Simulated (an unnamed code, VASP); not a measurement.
# SrHI in two plane-wave programs

Aim: how closely do two programs agree when they are given the same cell, functional and k mesh? The cell is taken from a series of runs on this material, whose earlier steps may have relaxed, scaled, displaced or heated it; both programs get it as it stands.

Calculated with the unnamed code; plane waves, with VASP 6.6.1 beside it; HSE06 with D3(BJ).

### Step 1. Set-up

Symmetry: P4/nmm, No. 129, tetragonal system. Conventional cell: a = 4.371 Å, b = 4.371 Å, c = 8.200 Å, α = 90.00°, β = 90.00°, γ = 90.00°. Nearest to Sr lie 4 H at 2.51 Å and 6 I at 3.40 to 4.32 Å and 8 Sr at 3.94 to 4.37 Å. Nearest to H lie 4 Sr at 2.51 Å. I has 6 Sr at 3.40 to 4.32 Å and 4 H at 3.44 Å nearest. Farther neighbours and most contacts between anions are not listed.

As a file:

```xyz
6
Lattice="4.3710 0.0000 0.0000 0.0000 4.3710 0.0000 0.0000 0.0000 8.2000" Properties=species:S:1:pos:R:3 pbc="T T T"
Sr    0.0000    2.1855    1.3507
Sr    2.1855    0.0000    7.0993
H     0.0000    0.0000    0.1250
H     2.1855    2.1855    0.1250
I     0.0000    2.1855    5.6749
I     2.1855    0.0000    2.7751
```

### Step 2. VASP: single point, HSE06 with D3(BJ)

A single point takes one fixed geometry, so differences don't come from the geometry; what else differs is listed under the comparison.

Lines of VASP's logs that name or quote its potential files are left out.

The run reads the wave functions of an earlier VASP run, which isn't shown here.

The input, INCAR:

```
SYSTEM = SrHI
PREC = Accurate
ENCUT = 400
EDIFF = 1E-06
NELM = 100
ISMEAR = 0
SIGMA = 0.01
LREAL = .FALSE.
ALGO = Normal
LHFCALC = .TRUE.
AEXX = 0.25
GGA = PE
HFSCREEN = 0.208
IVDW = 12
VDW_S6 = 1
VDW_S8 = 2.31
VDW_A1 = 0.383
VDW_A2 = 5.685
LASPH = .TRUE.
NBANDS = 24
PRECFOCK = Fast
LORBIT = 11
LWAVE = .FALSE.
LCHARG = .FALSE.
ISIF = 2
```

The input, POSCAR:

```
SrHI
1.0
    4.3710000000      0.0000000000      0.0000000000
    0.0000000000      4.3710000000      0.0000000000
    0.0000000000      0.0000000000      8.2000000000
Sr H I
2 2 2
Direct
    0.0000000000      0.5000000000      0.1647233533
    0.5000000000      0.0000000000      0.8657644516
    0.0000000000      0.0000000000      0.0152439024
    0.5000000000      0.5000000000      0.0152439024
    0.0000000000      0.5000000000      0.6920594014
    0.5000000000      0.0000000000      0.3384284035
```

The input, KPOINTS:

```
Automatic mesh
0
Gamma
3 3 2
0 0 0
```

The projector-augmented-wave data sets are Sr_sv, H and I (PBE family, release 64).

Started as:

```
$ export OMP_NUM_THREADS=3
$ mpirun -np 1 vasp_std
```

Numbers of over 12 decimals in the logs are rounded to 6 here.

The program printed:

```text
[banner, memory and clock lines left out]
running    1 mpi-ranks, on    1 nodes
 distrk:  each k-point on    1 cores,    1 groups
 distr:  one band on    1 cores,    1 groups
 Offloading initialized ...    1 GPUs detected
 POSCAR found type information on POSCAR SrH I
 POSCAR found :  3 types and       6 ions
 LDA part: xc-table for (Slater+PW92), standard interpolation
 found WAVECAR, reading the header
 POSCAR, INCAR and KPOINTS ok, starting setup
 FFT: planning ... GRIDC
 FFT: planning ... GRID_SOFT
 FFT: planning ... GRID
 reading WAVECAR
 the WAVECAR file was read successfully
 initial charge from wavefunction
 entering main loop
       N       E                     dE             d eps       ncg     rms          rms(c)
DAV:   1    -0.228020575710E+02   -0.22802E+02   -0.93820E-01   344   0.555E+00    0.557E+00
DAV:   2    -0.228114451799E+02   -0.93876E-02   -0.45691E-02   456   0.989E-01    0.350E+00
DAV:   3    -0.228094282580E+02    0.20169E-02   -0.19682E-03   376   0.268E-01    0.203E+00
DAV:   4    -0.228085720213E+02    0.85624E-03   -0.10642E-03   352   0.176E-01    0.116E+00
DAV:   5    -0.228083366566E+02    0.23536E-03   -0.44821E-04   448   0.101E-01    0.670E-01
DAV:   6    -0.228082698589E+02    0.66798E-04   -0.11121E-04   464   0.498E-02    0.385E-01
DAV:   7    -0.228082486179E+02    0.21241E-04   -0.29569E-05   488   0.254E-02    0.222E-01
DAV:   8    -0.228082417523E+02    0.68656E-05   -0.76663E-06   344   0.143E-02    0.127E-01
DAV:   9    -0.228082399034E+02    0.18489E-05   -0.28454E-06   320   0.928E-03    0.731E-02
DAV:  10    -0.228082395528E+02    0.35059E-06   -0.83352E-07   264   0.582E-03
   1 F= -.24730444E+02 E0= -.24730444E+02  d E =-.226794E-29
```

OUTCAR, selected parts (step 2):

```text
ion  position               nearest neighbor table
   1  0.000  0.500  0.165-   3 2.51   4 2.51   3 2.51   4 2.51   6 3.40   6 3.40   6 3.40   6 3.40
                             5 3.88   2 3.94   2 3.94   2 3.94   2 3.94   5 4.32
   2  0.500  0.000  0.866-   3 2.51   4 2.51   4 2.51   3 2.51   5 3.40   5 3.40   5 3.40   5 3.40
                             6 3.88   1 3.94   1 3.94   1 3.94   1 3.94   6 4.32
   3  0.000  0.000  0.015-   2 2.51   2 2.51   1 2.51   1 2.51
   4  0.500  0.500  0.015-   2 2.51   2 2.51   1 2.51   1 2.51
   5  0.000  0.500  0.692-   2 3.40   2 3.40   2 3.40   2 3.40   1 3.88   1 4.32
   6  0.500  0.000  0.338-   1 3.40   1 3.40   1 3.40   1 3.40   2 3.88   2 4.32

  LATTYP: Found a simple tetragonal cell.
 ALAT       =     4.3710000000
 C/A-ratio  =     1.8760009151

 Subroutine GETGRP returns: Found 16 space group operations
 (whereof  4 operations were pure point group operations)

The static configuration has the point symmetry C_2v.
 The point group associated with its full space group is D_4h.

 Found      6 irreducible k-points:

   k-points           NKPTS =      6   k-points in BZ     NKDIM =     18   number of bands    NBANDS=     24

   dimension x,y,z NGX =    30 NGY =   30 NGZ =   54
   dimension x,y,z NGXF=    60 NGYF=   60 NGZF=  108

   ENCUT  =  400.0 eV  29.40 Ry    5.42 a.u.   7.13  7.13 13.37*2*pi/ulx,y,z

   NELECT =      36.0000    total number of electrons

 k-points in reciprocal lattice and weights: Automatic mesh
   0.00000000  0.00000000  0.00000000       0.056
   0.33333333  0.00000000  0.00000000       0.222
   0.33333333  0.33333333  0.00000000       0.222
   0.00000000  0.00000000  0.50000000       0.056
   0.33333333  0.00000000  0.50000000       0.222
   0.33333333  0.33333333  0.50000000       0.222

  exchange ACFDT corr.  =         0.00000000  see jH, gK, PRB 81, 115126

 average (electrostatic) potential at core
       1 -33.6100       2 -33.6100       3 -27.4418       4 -27.4418       5 -89.0544
       6 -89.0544

 E-fermi :   1.7717

 k-point     1 :       0.0000    0.0000    0.0000
  band No.  band energies     occupation
    ...
     14       0.1017      2.00000
     15       0.1017      2.00000
     16       0.5130      2.00000
     17       0.5938      2.00000
     18       0.5938      2.00000
     19       6.0717      0.00000
     20       6.2334      0.00000
     21       7.1609      0.00000
     22       7.1609      0.00000
     23       7.6553      0.00000
    ...

 k-point     2 :       0.3333    0.0000    0.0000
  band No.  band energies     occupation
    ...
     14      -0.3014      2.00000
     15       0.1954      2.00000
     16       0.4177      2.00000
     17       0.8092      2.00000
     18       1.2314      2.00000
     19       6.2358      0.00000
     20       6.6166      0.00000
     21       6.7370      0.00000
     22       6.8231      0.00000
     23       7.8834      0.00000
    ...

 k-point     3 :       0.3333    0.3333    0.0000
  band No.  band energies     occupation
    ...
     14      -0.7152      2.00000
     15      -0.3462      2.00000
     16       0.0286      2.00000
     17       0.0600      2.00000
     18       0.7099      2.00000
     19       6.2022      0.00000
     20       6.4854      0.00000
     21       7.5778      0.00000
     22       8.4726      0.00000
     23       8.5885      0.00000
    ...

 Edisp (eV)   -1.92220

  Total      -1.77462    -1.77462    -1.03521     0.00000     0.00000     0.00000
  in kB     -18.14851   -18.14851   -10.58677     0.00000     0.00000     0.00000
  external pressure =      -15.63 kB  Pullay stress =        0.00 kB

  energy-cutoff  :      400.00
  volume of cell :      156.67
      direct lattice vectors                 reciprocal lattice vectors
     4.371000000  0.000000000  0.000000000     0.228780599  0.000000000  0.000000000
     0.000000000  4.371000000  0.000000000     0.000000000  0.228780599  0.000000000
     0.000000000  0.000000000  8.200000000     0.000000000  0.000000000  0.121951220

 POSITION                                       TOTAL-FORCE (eV/Angst)
 -----------------------------------------------------------------------------------
      0.00000      2.18550      1.35073        -0.000000     -0.000000      0.086695
      2.18550      0.00000      7.09927        -0.000000      0.000000     -0.086695
      0.00000      0.00000      0.12500         0.000000     -0.000000      0.000000
      2.18550      2.18550      0.12500         0.000000      0.000000      0.000000
      0.00000      2.18550      5.67489         0.000000      0.000000     -0.099295
      2.18550      0.00000      2.77511        -0.000000      0.000000      0.099295
 -----------------------------------------------------------------------------------
    total drift:                                0.000000     -0.000000     -0.000251

  FREE ENERGIE OF THE ION-ELECTRON SYSTEM (eV)
  ---------------------------------------------------
  free  energy   TOTEN  =       -24.7304439198 eV

  energy  without entropy=      -24.7304439198  energy(sigma->0) =      -24.73044392

 total charge
# of ion       s       p       d       tot
------------------------------------------
    1        2.002   5.815   0.171   7.988
    2        2.002   5.815   0.171   7.988
    3        0.541   0.001   0.000   0.542
    4        0.541   0.001   0.000   0.542
    5        1.497   2.931   0.007   4.435
    6        1.497   2.931   0.007   4.435
--------------------------------------------------
tot          8.080  17.495   0.355  25.930

[... 3 further parts left out ...]
```

The run ends at a pressure of -1.56 GPa, with forces up to 0.099 eV/Å.

### Step 3. The unnamed code: single point, HSE06 with D3(BJ)

Unnamed-code runs on PAW files that the input asks for by source.

The same cell, functional and mesh now go to the unnamed code, which takes its cutoff from its data sets.

The input, input.yaml:

```yaml
crystal:
  lattice:
    - [4.371, 0.0, 0.0]
    - [0.0, 4.371, 0.0]
    - [0.0, 0.0, 8.2]
  atoms:
    - { symbol: Sr, position: [1.0, 0.5, 0.1647233533] }
    - { symbol: Sr, position: [0.5, 0.0, 0.8657644516] }
    - { symbol: H, position: [0.0, 1.0, 0.0152439024] }
    - { symbol: H, position: [0.5, 0.5, 0.0152439024] }
    - { symbol: I, position: [0.0, 0.5, 0.6920594014] }
    - { symbol: I, position: [0.5, 0.0, 0.3384284035] }
kpoints:
  mp_grid: { grid: [3, 3, 2] }
hamiltonian:
  xc: hse06
  pseudopotentials: { kind: paw, source: dft }
  dispersion: d3bj
scf:
  occupations: { method: fixed }
  n_extra_bands: 6
  lower_state_search: "off"
  convergence: { dr2_threshold: 1.0e-09 }
output:
  eigenvalues: true
```

Started as:

```
$ dft run input.yaml --threads 4 --pin off --max-ram 18432MiB --backend cpu --events-out ev --progress --plain --runs-dir out
```

The program printed:

```text
scf.n_extra_bands = 6 over 28 filled bands (N_el = 56.0): the run solves 34 bands
Engine: dft, aarch64-unknown-linux-gnu
Pseudopotentials: kind: paw
Pseudopotential: Sr, paw, valence charge 10, recommended cutoff 350 eV (normal), Sr.paw
Pseudopotential: H, paw, valence charge 1, recommended cutoff 800 eV (normal), H.paw
Pseudopotential: I, paw, valence charge 17, recommended cutoff 520 eV (normal), I.paw
Functional definition: HSE06
  parameter a = 0.25
  parameter omega = 0.11/bohr
  exchange = pbe_x - a*pbe_x_sr(omega) + a*exact_x_sr(omega)
  correlation = pbe_c
davidson cushion auto → on  (no smearing: the cushion is to keep the highest requested band from converging to the state above it; pin scf.eigensolver.cushion to override)
Crystal: 6 atoms, lattice volume = 156.666 Å³
Basis set: ecut = 800 eV, 8057 PW (Γ)
Bands: 34, of which v1, the nominal top of the filled ones, is band 28 counted from 1 (27 counted from 0)
Symmetry: 16 space group operations
Space group: P4/nmm (ITA 129), of the structure as read, at distance tolerance 5.4e-5 Å
k-points: 6 of 18
Non-local potential: Sr, projectors of the file, l = 0: 2, l = 1: 2, l = 2: 2, l = 3: 1
Non-local potential: H, projectors of the file, l = 0: 2, l = 1: 1, l = 2: 1
Non-local potential: I, projectors of the file, l = 0: 2, l = 1: 2, l = 2: 3, l = 3: 2
PAW form: soft (Blöchl's): semilocal exchange-correlation on the pseudo side does not see the compensation charge
PAW frozen core: Sr, regenerated for the run's functional, and the local potential with it (the file was generated under x = pbe(κ = 0.804, μ = 0.219515), c = pbe(β = 0.066725))
PAW frozen core: I, regenerated for the run's functional, and the local potential with it (the file was generated under x = pbe(κ = 0.804, μ = 0.219515), c = pbe(β = 0.066725))
PAW one-centre angular grid: Sr, 194 points (default); XC on 64 Gauss nodes
PAW one-centre angular grid: H, 110 points (default); XC on 64 Gauss nodes
PAW one-centre angular grid: I, 590 points (default); XC on 64 Gauss nodes
Initial density: superposition of atomic densities (chi_scale 0.1, normalization cell, long waves kept (reshape's long-wave potential 0.37 eV rms))
Initial wavefunctions: pseudopotential atomic-orbital guess
Functional: x = pbe(κ = 0.804, μ = 0.219515), c = pbe(β = 0.066725), warm-up for x = pbe(κ = 0.804, μ = 0.219515) + 0.25 (exact − pbe) at short range (hse, ω = 0.207870 Å⁻¹), c = pbe(β = 0.066725); HSE06 as pw.x's `hse` composes it (authors' and Libxc's form: `xc: wpbeh`)
SCF iter   1: F=—  HF=-22175.880147 eV  |F-HF|=—  |Δ(HF+E_count)|=         —  Δρ=9.32e-2  dr2=9.52e1  ethr=1.00e-1  ⟨swp⟩=7.7  Hψ=710  notcnv=0
preconditioner: auto → none  [insulator: Δε(μ)=0.004 eV  Ē_g=6.192 eV  n_scr=36 (ndim 8)  ℏωp=13.3 eV  f_vac=0.000]
SCF iter   2: F=—  HF=-22196.600081 eV  |F-HF|=—  |Δ(HF+E_count)|=    2.07e1  Δρ=1.30e-1  dr2=2.41e2  ethr=1.00e-1  ⟨swp⟩=6.7  Hψ=674  notcnv=0  defer=1  recentre
iter 3 solved again at ethr=3.31e-3 eV; its pass at ethr=1.00e-1 eV (dr2=1.85e0 eV) is discarded
SCF iter   3: F=—  HF=-22161.806149 eV  |F-HF|=—  |Δ(HF+E_count)|=    3.48e1  Δρ=3.15e-2  dr2=1.90e0  ethr=3.31e-3  ⟨swp⟩=4.8  Hψ=1103  notcnv=0
SCF iter   4: F=—  HF=-22161.473367 eV  |F-HF|=—  |Δ(HF+E_count)|=   3.33e-1  Δρ=2.23e-2  dr2=8.90e-1  ethr=3.31e-3  ⟨swp⟩=2.8  Hψ=456  notcnv=0
SCF iter   5: F=—  HF=-22161.392330 eV  |F-HF|=—  |Δ(HF+E_count)|=   8.10e-2  Δρ=1.08e-2  dr2=3.25e-1  ethr=1.59e-3  ⟨swp⟩=4.0  Hψ=577  notcnv=0
SCF iter   6: F=—  HF=-22161.302273 eV  |F-HF|=—  |Δ(HF+E_count)|=   9.01e-2  Δρ=4.40e-3  dr2=6.67e-2  ethr=5.81e-4  ⟨swp⟩=3.2  Hψ=496  notcnv=0
SCF iter   7: F=—  HF=-22161.284234 eV  |F-HF|=—  |Δ(HF+E_count)|=   1.80e-2  Δρ=1.57e-3  dr2=7.35e-3  ethr=1.19e-4  ⟨swp⟩=4.0  Hψ=524  notcnv=0
SCF iter   8: F=-22161.282352 eV  HF=-22161.282817 eV  |F-HF|=4.65e-4  |Δ(HF+E_count)|=   1.42e-3  Δρ=5.13e-4  dr2=6.97e-4  ethr=1.31e-5  ⟨swp⟩=3.3  Hψ=536  notcnv=0
SCF 1 stopped early in 8 iterations: F = -22161.282352 eV  dr2 = 6.97e-4
  greatest PAW one-centre occupation: 0.992 electrons in one spin orbital (limit 2), on the I atom at site 5 (counted from 0), in its partial waves of l = 2
Initial density: handed on by an earlier stage of this run
Initial wavefunctions: those handed on with the density
Functional: x = pbe(κ = 0.804, μ = 0.219515) + 0.25 (exact − pbe) at short range (hse, ω = 0.207870 Å⁻¹), c = pbe(β = 0.066725); HSE06 as pw.x's `hse` composes it (authors' and Libxc's form: `xc: wpbeh`)
Exchange kernel: α = 0.2500, screened, ω = 0.2079 Å⁻¹, Wigner–Seitz truncation, v(0) = 1014.4490 eV·Å³, q-mesh 3×3×2, nearest image of the exchange supercell L = 13.11 Å, pair-density grid 45×45×80, without the augmentation charges, whose exchange is taken in its separable form by FFT convolution over the k-point mesh (the finest that the files' search goes to), smooth part of the exact exchange by density-matrix convolution
Frozen-core exchange: fock
SCF iter   1: F=—  HF=-22176.266181 eV  |F-HF|=—  |Δ(HF+E_count)|=         —  Δρ=3.52e-3  dr2=1.44e-2  ethr=1.24e-5  ⟨swp⟩=6.8  Hψ=955  notcnv=0
preconditioner: auto → none  [insulator: Δε(μ)=4.167 eV  Ē_g=9.881 eV  n_scr=36 (ndim 8)  ℏωp=13.3 eV  f_vac=0.009]
[...]
SCF iter   4: F=—  HF=-22176.274211 eV  |F-HF|=—  |Δ(HF+E_count)|=   1.03e-2  Δρ=3.40e-4  dr2=2.61e-4  ethr=3.37e-7  ⟨swp⟩=5.2  Hψ=773  notcnv=0
SCF iter   5: F=—  HF=-22176.274132 eV  |F-HF|=—  |Δ(HF+E_count)|=   7.90e-5  Δρ=8.32e-5  dr2=3.21e-5  ethr=3.37e-7  ⟨swp⟩=3.8  Hψ=544  notcnv=0
SCF iter   6: F=—  HF=-22176.274124 eV  |F-HF|=—  |Δ(HF+E_count)|=   8.29e-6  Δρ=1.19e-5  dr2=1.66e-5  ethr=4.73e-8  ⟨swp⟩=4.0  Hψ=541  notcnv=0
SCF iter   7: F=-22176.274276 eV  HF=-22176.274281 eV  |F-HF|=5.13e-6  |Δ(HF+E_count)|=   1.57e-4  Δρ=6.82e-5  dr2=8.18e-6  ethr=8.06e-10  ⟨swp⟩=7.0  Hψ=906  notcnv=0  defer=1
SCF 2 stopped early in 7 iterations: F = -22176.274276 eV  dr2 = 8.18e-6
hybrid outer 1: dexx = +1.147e-2 eV, tail = 4.01e-5 eV
Exchange kernel: α = 0.2500, screened, ω = 0.2079 Å⁻¹, Wigner–Seitz truncation, v(0) = 1014.4490 eV·Å³, q-mesh 3×3×2, nearest image of the exchange supercell L = 13.11 Å, pair-density grid 45×45×80, without the augmentation charges, whose exchange is taken in its separable form by FFT convolution over the k-point mesh (the finest that the files' search goes to), smooth part of the exact exchange by density-matrix convolution
Frozen-core exchange: fock
SCF iter   1: F=—  HF=-22176.274036 eV  |F-HF|=—  |Δ(HF+E_count)|=         —  Δρ=4.94e-5  dr2=2.87e-6  ethr=3.58e-7  ⟨swp⟩=3.5  Hψ=489  notcnv=0
preconditioner: auto → none  [insulator: Δε(μ)=4.147 eV  Ē_g=9.840 eV  n_scr=36 (ndim 8)  ℏωp=13.3 eV  f_vac=0.011]
iter 2 solved again at ethr=3.18e-10 eV; its pass at ethr=3.84e-9 eV (dr2=1.78e-7 eV) is discarded
SCF iter   2: F=—  HF=-22176.274035 eV  |F-HF|=—  |Δ(HF+E_count)|=   6.09e-7  Δρ=2.08e-5  dr2=2.34e-7  ethr=3.18e-10  ⟨swp⟩=3.0  Hψ=1143  notcnv=0
SCF iter   3: F=—  HF=-22176.274035 eV  |F-HF|=—  |Δ(HF+E_count)|=   3.26e-7  Δρ=6.02e-6  dr2=5.34e-8  ethr=3.18e-10  ⟨swp⟩=5.5  Hψ=659  notcnv=0
SCF iter   4: F=—  HF=-22176.274035 eV  |F-HF|=—  |Δ(HF+E_count)|=   1.78e-9  Δρ=1.39e-6  dr2=2.66e-9  ethr=7.45e-11  ⟨swp⟩=4.0  Hψ=549  notcnv=0
SCF iter   5: F=-22176.274035 eV  HF=-22176.274035 eV  |F-HF|=2.91e-11  |Δ(HF+E_count)|=  7.71e-10  Δρ=3.40e-7  dr2=5.54e-10  ethr=3.92e-12  ⟨swp⟩=3.8  Hψ=658  notcnv=0
SCF 3 converged in 5 iterations: F = -22176.274035 eV  dr2 = 5.54e-10
hybrid outer 2: dexx = +4.189e-7 eV, tail = 5.19e-9 eV, Δε = 4.44e-3 eV (about 7.25e-5 eV left of the loop's levels)
hybrid SCF converged: 2 outer / 12 inner (+8 warm-up), last move |dexx| = 4.19e-7 eV, tail = 5.19e-9 eV
Stability not checked: this state was not tested for a lower state beside it, because the functional holds exact exchange (a hybrid, or Hartree-Fock), whose exchange loop this test does not read (fock_operator; see scf.lower_state_search)
Free energy (F): -22176.274035 eV
Frozen-core exchange: fock
Harris-Foulkes:  -22176.274035 eV  (|F-HF|=2.91e-11)
Internal energy: -22176.274035 eV  (E = F + TS)
E sigma→0 (E₀):  -22176.274035 eV
Fermi energy:    5.463246 eV
--- Per-component energies (eV) ---
  E_band       = -1058.367149
  E_kinetic    = 1122.575221
  E_local      = -7601.126472  (includes V_loc(G=0)·N_el)
  E_nonlocal   = 2281.708114
  E_hartree    = 2385.516125
  E_xc         = -676.105954
  E_vxc        = -570.049618  (∫ρ·V_xc dr)
  E_exx        = -150.948326  (= α·E_x^exact, valence–valence)
  E_paw        = -14839.955235  (= ΣΔE_a)
  E_vpaw       = -760.609830  (= ΣTr[D̂ρ^β])
  E_aug_tail   = -0.000083  (compensation charges beyond the density's cutoff)
  E_ewald      = -4694.564840
  E_disp       = -1.922653  (pairwise vdW)
  E_core_change = -1.449933  (= ΣΔE_core)
  E_smearing   = -0.000000  (= −TS)
  E_closure    = 0.000000  (closes the sum)
  Σ components = -22176.274035   (vs F -22176.274035, Δ=0.00e0)
--- Band table (eV; the first three rows and the last of 6) ---
  k-point 0: bands = [... 24 lower, 3.8752, 4.2824, 4.3684, 4.3684, 9.8440, 10.0020, 10.9349, 10.9349, ... 2 higher]
  k-point 1: bands = [... 24 lower, 3.8357, 4.4152, 4.4152, 5.4632, 9.6094, 10.3134, 10.9107, 10.9647, ... 2 higher]
  k-point 2: bands = [... 24 lower, 3.9689, 4.1921, 4.5758, 4.9983, 10.0078, 10.3965, 10.5166, 10.5987, ... 2 higher]
  k-point 5: bands = [... 24 lower, 3.5907, 3.7382, 4.0865, 4.3037, 10.4126, 11.1625, 11.4694, 11.6104, ... 2 higher]
```

Elapsed: 37 s, on 4 threads of Arm Neoverse V1, shared host; peak memory 5.3 GiB.

### Step 4. Side by side

Known differences besides the potentials themselves: exact exchange at q = 0 is treated differently, which shows on coarse meshes; VASP keeps PBE cores, the unnamed code makes them for the functional; fixed occupations in the unnamed code, narrow Gaussian smearing in VASP; the data sets hold 56 valence electrons in the unnamed code (on PAW files that the input asks for by source) and 36 in VASP; the cutoff is 800 eV in the unnamed code and 400 eV in VASP; VASP takes a coarser grid for exact exchange (PRECFOCK = Fast). Total energies have different zeros and are not compared.

The two programs side by side:

| quantity | unnamed code | VASP | difference |
| --- | --- | --- | --- |
| gap on the k mesh (eV) | 4.146 | 4.145 | +0.001 |

A gap on the mesh is an upper bound, since the band edges may lie between its points.

### Step 5. Results

```
difference in gap on the k mesh (single point, HSE06 with D3(BJ)) : 0.0010 eV
```

What this shows: The difference in gap on the k mesh is 0.0010 eV (single point, HSE06 with D3(BJ)), within the 0.08 eV picked in this series as the mark of a large difference. The data sets hold unlike numbers of valence electrons (56 in the unnamed code and 36 in VASP), so part of the differences may come from the potentials. How closely two codes agree says nothing of how well the functional describes the real material.

[Lines on the potential files, build, host, timing and source positions are cut from VASP's logs without a mark.]

[Logs are printed without paths, hosts, clocks, repeated set-up lines and the standing remarks that a program may print on its own settings, such as how far it seeks lower states.]

[Hosts, paths, dates, database ids (printed as entryN), source tags and the programs' standing remarks are cut or masked in the printed files.]

[VASP runs that did not converge can be left out without a line of their own.]
